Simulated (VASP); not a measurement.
# W23Se47 (a cell with a defect) in VASP: single point with PBE

Aim: the single point of W23Se47 (a cell with a defect) with PBE.

Everything below comes from runs of VASP 6.6.1. Logs are shortened: lines on timing, memory, paths and dates and some standing lists are left out, and cuts for length are marked.

## 1. The cell of the first run

The cell holds a defect, 70 atoms: a = 11.258 Å, b = 11.258 Å, c = 12.826 Å, α = 90.00°, β = 90.00°, γ = 120.00°.

## 2. Single point, PBE

The input, INCAR:

```
ALGO     = Normal         # electronic algorithm
EDIFF    = 1E-6           # SCF threshold, eV
ENCUT    = 400            # plane-wave cutoff, eV
GGA      = PE             # functional
GGA_COMPAT= F            
ISIF     = 2              # what is computed and relaxed
ISMEAR   = 0              # smearing method
LASPH    = T              # aspherical terms in the spheres
LCHARG   = F              # write CHGCAR
LREAL    = Auto         
LWAVE    = F              # write WAVECAR
NBANDS   = 343            # bands
NELECT   = 606.0        
NELM     = 120            # most SCF steps
PREC     = Accurate       # precision mode
SIGMA    = 0.01           # smearing width, eV
```

The input, KPOINTS:

```
Automatic mesh
0
Gamma
  1 1 1
  0.25 0.25 0.25
```

The input, POSCAR:

```
W23Se47
1.0
    9.7497821006      5.6290394290      0.0000000000
   -9.7497821912      5.6290392600      0.0000000000
    0.0000000000      0.0000000000     12.8261208300
W Se
23 47
Direct
    0.0000931141      0.1669678389      0.7495148351
    0.1666878539      0.0003321334      0.7493734809
    0.3342521868      0.3345906240      0.7495593235
   -0.0004319834      0.3335559783      0.2525310566
    0.1665283873      0.1671897242      0.2518508032
    0.3312453893     -0.0031527988      0.2529558445
   -0.0001075125      0.6674232790      0.7494757783
    0.1674404132      0.5008239525      0.7499845260
    0.3339417871      0.8339422172      0.7497806837
    0.0012496179      0.8341200418      0.2493506051
    0.1651924022      0.6654692345      0.2501366794
    0.3272132322      0.5126773648      0.2465390600
    0.5004750079      0.1678300999      0.7494392723
    0.6672395145      0.0002940315      0.7496705625
    0.8336910012      0.3343961681      0.7493013919
    0.5064874117      0.3323628842      0.2504786607
    0.6644148810      0.1625727141      0.2520673324
    0.8371759511     -0.0007121980      0.2494915542
    0.5006252248      0.6673242856      0.7502192138
    0.6670108285      0.5006521577      0.7498375219
    0.8336443746      0.8340805509      0.7498751750
    0.4865704867      0.8228931434      0.2478539979
    0.8348451231      0.5012344466      0.2481076089
   -0.0002554697      0.3335141408      0.8815257619
    0.1672636109      0.1674887061      0.8816839005
    0.3335916165      0.0008370051      0.8814682917
   -0.0004129316      0.1665597283      0.3836528456
    0.1657550145      0.0001996638      0.3841773500
    0.3407231464      0.3483164087      0.3776419619
    0.0005081704      0.3339905729      0.6176256776
    0.1672646863      0.1676342118      0.6173017543
    0.3336451377      0.0004643742      0.6176499807
    0.0022813507      0.1688012019      0.1187959545
    0.1695374159      0.0030749425      0.1189975101
    0.3377208295      0.3393959880      0.1233403625
    0.0000090402      0.8341717498      0.8822834644
    0.1666243999      0.6673814138      0.8817341975
    0.3340192155      0.5007174935      0.8826465267
   -0.0028346002      0.6661984940      0.3814095551
    0.1678188946      0.5039016389      0.3856648098
    0.3300174770      0.8268843358      0.3852556799
   -0.0006747141      0.8337665985      0.6169249156
    0.1667075038      0.6671205441      0.6178983299
    0.3342471461      0.5013954120      0.6175959256
   -0.0007340084      0.6671662536      0.1175140331
    0.1625335892      0.4985863426      0.1156959087
    0.3315565550      0.8325801168      0.1171171726
    0.5004881647      0.3340497299      0.8823586297
    0.6670714582      0.1672336456      0.8816008507
    0.8337795671      0.0003878109      0.8824609081
    0.4982032347      0.1637686301      0.3840430748
    0.6596110867     -0.0146219199      0.3798784976
    0.8307749015      0.3335448361      0.3826468535
    0.5007199890      0.3346027452      0.6168439901
    0.6668683228      0.1667792466      0.6173655587
    0.8335028540     -0.0001407138      0.6168919669
    0.4992765015      0.1625402484      0.1198754857
    0.6641973258     -0.0066797299      0.1217083357
    0.8311878157      0.3292768136      0.1198793052
    0.5004719243      0.8336860832      0.8824341751
    0.6670859919      0.6671721961      0.8824060574
    0.8332835458      0.5004434853      0.8821928785
    0.6618381143      0.5097656689      0.3734935207
    0.8152709516      0.8169998508      0.3699128910
    0.5002393356      0.8331409392      0.6176753233
    0.6665832314      0.6672316527      0.6173117347
    0.8328948094      0.5006837769      0.6169889541
    0.5265260411      0.6648789536      0.1465089905
    0.6667343538      0.4941166108      0.1141639657
    0.8357484919      0.8348152292      0.1157800065
```

Potentials or basis: VASP PAW PBE potentials, release 64 (W_sv, Se).

Run with:

```bash
$ cat potpaw_PBE.64/W_sv/POTCAR potpaw_PBE.64/Se/POTCAR > POTCAR
$ mpirun -np 1 vasp_std > vasp.out
```

OUTCAR:

```text
EDIFF = 1E-6
   ENCUT = 400
   GGA = PE
   ISIF = 2
   ISMEAR = 0
   LASPH = T
   LREAL = Auto
   NELECT = 606.0
   NELM = 120
   PREC = Accurate

 ion  position               nearest neighbor table
   1  0.000  0.167  0.750-  30 2.53  24 2.53  31 2.53  25 2.53  50 2.53  56 2.53  14 3.25  21 3.25
                             2 3.25  15 3.25   8 3.26   3 3.26
   2  0.167  0.000  0.749-  32 2.53  26 2.53  31 2.53  25 2.53  36 2.53  42 2.53   7 3.25  21 3.25
                             1 3.25   9 3.25  13 3.25   3 3.26
   3  0.334  0.335  0.750-  44 2.53  25 2.53  54 2.53  31 2.53  48 2.53  38 2.53  19 3.24  20 3.24
                            13 3.25   8 3.25   1 3.26   2 3.26
   4  1.000  0.334  0.253-  27 2.52  53 2.53  59 2.53  33 2.54  46 2.55  40 2.56  12 3.20  11 3.24
                            23 3.24   5 3.25  18 3.26  17 3.27
   5  0.167  0.167  0.252-  33 2.52  27 2.53  34 2.53  28 2.53  35 2.54  29 2.57  18 3.21  10 3.25
                             4 3.25   6 3.27  16 3.32  12 3.37
   6  0.331  0.997  0.253-  51 2.52  28 2.52  34 2.53  57 2.54  47 2.54  41 2.55  22 3.21  10 3.22
                            11 3.23  17 3.25   5 3.27  16 3.27
   7  1.000  0.667  0.749-  43 2.53  37 2.53  42 2.53  67 2.53  36 2.53  62 2.53  20 3.25  21 3.25
                             2 3.25  15 3.25   9 3.26   8 3.26
   8  0.167  0.501  0.750-  37 2.53  43 2.53  44 2.53  24 2.53  30 2.53  38 2.53   3 3.25   9 3.25
                            19 3.25  15 3.25   1 3.26   7 3.26
   9  0.334  0.834  0.750-  26 2.53  32 2.53  65 2.53  37 2.53  43 2.53  60 2.53   8 3.25  14 3.25
[... 66 lines left out ...]
  61  0.667  0.667  0.882-  19 2.53  20 2.53  21 2.53
  62  0.833  0.500  0.882-  20 2.53  15 2.53   7 2.53
  63  0.662  0.510  0.373-  16 2.46  23 2.56
  64  0.815  0.817  0.370-  18 2.48  10 2.53
  65  0.500  0.833  0.618-  19 2.53   9 2.53  14 2.53
  66  0.667  0.667  0.617-  19 2.53  20 2.53  21 2.53
  67  0.833  0.501  0.617-  20 2.53  15 2.53   7 2.53
  68  0.527  0.665  0.147-  12 2.40  22 2.42
  69  0.667  0.494  0.114-  16 2.52  23 2.53
  70  0.836  0.835  0.116-  18 2.52  10 2.53

  LATTYP: Found a hexagonal cell.
 ALAT       =    11.2580786950
 C/A-ratio  =     1.1392815042

  Lattice vectors:

 A1 = (   9.7497821006,   5.6290394290,   0.0000000000)
 A2 = (  -9.7497821912,   5.6290392600,   0.0000000000)
 A3 = (   0.0000000000,   0.0000000000,  12.8261208300)

Analysis of symmetry for initial positions (statically):
=====================================================================
 Subroutine PRICEL returns:
 Original cell was already a primitive cell.

 Routine SETGRP: Setting up the symmetry group for a
 hexagonal supercell.

 Subroutine GETGRP returns: Found  1 space group operations
 (whereof  1 operations were pure point group operations)
 out of a pool of 24 trial point group operations.

[... 241 lines left out ...]
   PSTRESS=    0.0 pullay stress
   NELECT =     606.0000    total number of electrons
   NUPDOWN=      -1.0000    fix difference up-down
   EMIN   =  10.00;   EMAX   =-10.00  energy-range for DOS
   EFERMI =   0.00;   METHOD = LEGACY
   ISMEAR =     0;   SIGMA  =   0.01  broadening in eV -4-tet -1-fermi 0-gaus
   EFERMI_NEDOS =   21; number of points for ismear=-14 and -15
   IALGO  =     38    algorithm
   IMIX   =      4    mixing-type and parameters
     AMIX     =   0.40;   BMIX     =  1.00
     AMIX_MAG =   1.60;   BMIX_MAG =  1.00
  volume/ion in A,a.u.               =      20.11       135.72
  Fermi-wavevector in a.u.,A,eV,Ry     =   1.236083  2.335858 20.788348  1.527900
  Thomas-Fermi vector in A             =   2.370706
   LORBIT       =      0    0 simple, 1 ext, 2 COOP (PROOUT), +10 PAW based schemes
   GGA     = PE    functional components
   LHFCALC =     F    Hartree Fock is set to
   AEXX    =    0.0000 exact exchange contribution
   IVDW    =     0    specifies the selected vdW correction
   LEPSILON=     F    determine dielectric tensor
   LRPA    =     F    only Hartree local field effects (RPA)
 non-spin polarized calculation
 Gauss-broadening in eV      SIGMA  =   0.01
  energy-cutoff  :      400.00
  volume of cell :     1407.84
 maximum number of plane-waves:     25566
 NGX is ok and might be reduce to    80
   NGX = 37   NGY = 37   NGZ = 41

 number of electron     606.0000002 magnetization

 Free energy of the ion-electron system (eV)
  ---------------------------------------------------
  ext. energy  EPLUGINS =         0.00000000
  ---------------------------------------------------
  free energy    TOTEN  =      -482.03218733 eV

  energy without entropy =     -482.03218733  energy(sigma->0) =     -482.03218733

 E-fermi :   6.8119     XC(G=0): -10.8210

 val. band max:        6.7675702387   @ k =   0.5000  -0.2500   0.2500
 cond. band min:       6.8671788136   @ k =   0.5000   0.2500   0.2500
 fundamental gap:      0.0996085750
 Fermi energy:         6.8119248464

 k-point     1 :       0.2500    0.2500    0.2500
  band No.  band energies     occupation
      1     -68.1438      2.00000
      2     -68.1409      2.00000
      3     -68.1367      2.00000
      4     -68.1360      2.00000
      5     -68.1326      2.00000
      6     -68.1316      2.00000
[... 1897 lines left out ...]
    314       8.0095      0.00000
    315       8.1143      0.00000
 [bands above 315 left out]

------------------------ aborting loop because EDIFF is reached ----------------------------------------

  FORCE on cell =-STRESS in cart. coord.  units (eV):
  Direction    XX          YY          ZZ          XY          YZ          ZX
  --------------------------------------------------------------------------------------
  -------------------------------------------------------------------------------------
  Total       72.2984162     69.1526399     58.0753056      2.7209787     -0.3901672     -0.5767302
  in kB       82.2782123     78.6982051     66.0917981      3.0965721     -0.4440243     -0.6563398
  external PRESSURE =      75.6894052 kB  Pullay stress =       0.0000000 kB

 VOLUME and BASIS-vectors are now :
 -----------------------------------------------------------------------------
  energy-cutoff  :      400.00
  volume of cell :     1407.84
      direct lattice vectors                 reciprocal lattice vectors
     9.749782101  5.629039429  0.000000000     0.051283196  0.088825103  0.000000000
    -9.749782191  5.629039260  0.000000000    -0.051283198  0.088825103  0.000000000
     0.000000000  0.000000000 12.826120830     0.000000000  0.000000000  0.077965896

 POSITION                                       TOTAL-FORCE (eV/Angst)
 -----------------------------------------------------------------------------------
     -1.62699      0.94039      9.61337         0.007279     -0.034860      0.002881
      1.62193      0.94016      9.61155        -0.018312     -0.025856      0.012229
     -0.00330      3.76494      9.61394         0.012566     -0.041723      0.012529
      6.49347      7.50421      3.23899        -0.026690      0.135566     -0.009486
     -0.00645      1.87851      3.23027        -0.001825      0.120748     -0.031025
     -6.48947      7.47589      3.24444        -0.017361      0.072984     -0.010086
[... 62 lines left out ...]
      1.68299      6.53448      1.46428        -0.069410     -0.002579     -0.044883
      0.00910      9.40367      1.48501         0.006584      0.030684     -0.000368
 -----------------------------------------------------------------------------------
    total drift:                                0.051859     -0.080684      0.001021

  FREE ENERGIE OF THE ION-ELECTRON SYSTEM (eV)
  ---------------------------------------------------
  free  energy   TOTEN  =      -482.0321873266 eV

  energy  without entropy=     -482.0321873266  energy(sigma->0) =     -482.03218733
```

Wall time 2 h (1 thread of Intel Xeon Platinum 8488C (Sapphire Rapids), shared host); peak memory 1.9 GiB.

What came out:

```
Free energy   : -482.0322 eV
Largest force : 0.138 eV/Å
```

Forces in eV/Å, atoms in the order of the input:
```
W    0.007 -0.035  0.003
W   -0.018 -0.026  0.012
W    0.013 -0.042  0.013
W   -0.027  0.136 -0.009
W   -0.002  0.121 -0.031
W   -0.017  0.073 -0.010
W   -0.014 -0.033  0.017
W    0.009 -0.034 -0.006
W    0.010 -0.034  0.020
W    0.012  0.000 -0.038
W   -0.022  0.022  0.033
W    0.011 -0.031 -0.001
W    0.001 -0.021  0.011
W    0.000 -0.027 -0.008
W   -0.003 -0.035  0.025
W    0.007 -0.028 -0.005
W   -0.004  0.042 -0.012
W    0.041 -0.098 -0.056
W   -0.001 -0.029  0.012
W   -0.001 -0.037  0.003
W    0.000 -0.041  0.003
W   -0.035  0.005 -0.032
W    0.077  0.037  0.035
Se   0.005  0.027  0.043
Se   0.002  0.008  0.044
Se   0.002  0.017  0.053
Se  -0.018 -0.010  0.064
Se  -0.010 -0.035  0.051
Se  -0.005 -0.006  0.045
Se  -0.015  0.008 -0.047
Se   0.006  0.019 -0.043
Se  -0.004  0.007 -0.058
Se   0.005 -0.015  0.019
Se  -0.033 -0.057 -0.048
Se  -0.013 -0.015 -0.026
Se   0.008  0.008  0.045
Se   0.006  0.002  0.040
Se  -0.008  0.018  0.043
Se   0.014  0.021  0.052
Se  -0.015 -0.014  0.063
Se   0.021  0.006  0.048
Se   0.004  0.023 -0.050
Se  -0.002  0.017 -0.059
Se   0.005  0.013 -0.054
Se  -0.011 -0.011 -0.043
Se  -0.015 -0.030 -0.079
Se  -0.002 -0.007 -0.032
Se   0.000  0.011  0.040
Se  -0.001  0.001  0.045
Se  -0.002  0.010  0.048
Se   0.011  0.018  0.039
Se   0.005 -0.016  0.063
Se   0.011 -0.016  0.056
Se   0.002  0.016 -0.057
Se  -0.004  0.020 -0.045
Se  -0.005  0.012 -0.043
Se   0.005 -0.010 -0.100
Se  -0.015  0.034 -0.046
Se   0.006 -0.006 -0.042
Se  -0.002  0.005  0.046
Se   0.001  0.019  0.048
Se   0.005  0.011  0.055
Se  -0.043 -0.023  0.079
Se   0.023 -0.001  0.007
Se  -0.004  0.013 -0.058
Se   0.007  0.017 -0.049
Se   0.002  0.013 -0.058
Se   0.095 -0.033 -0.033
Se  -0.069 -0.003 -0.045
Se   0.007  0.031  0.000
```

Caveat: the cell carries a net charge on a neutralising background, which shifts energy and pressure; the cell is charged against a uniform background, so pressure and absolute levels hang on convention; spin-orbit coupling is left out, which moves the levels of the heavy elements.
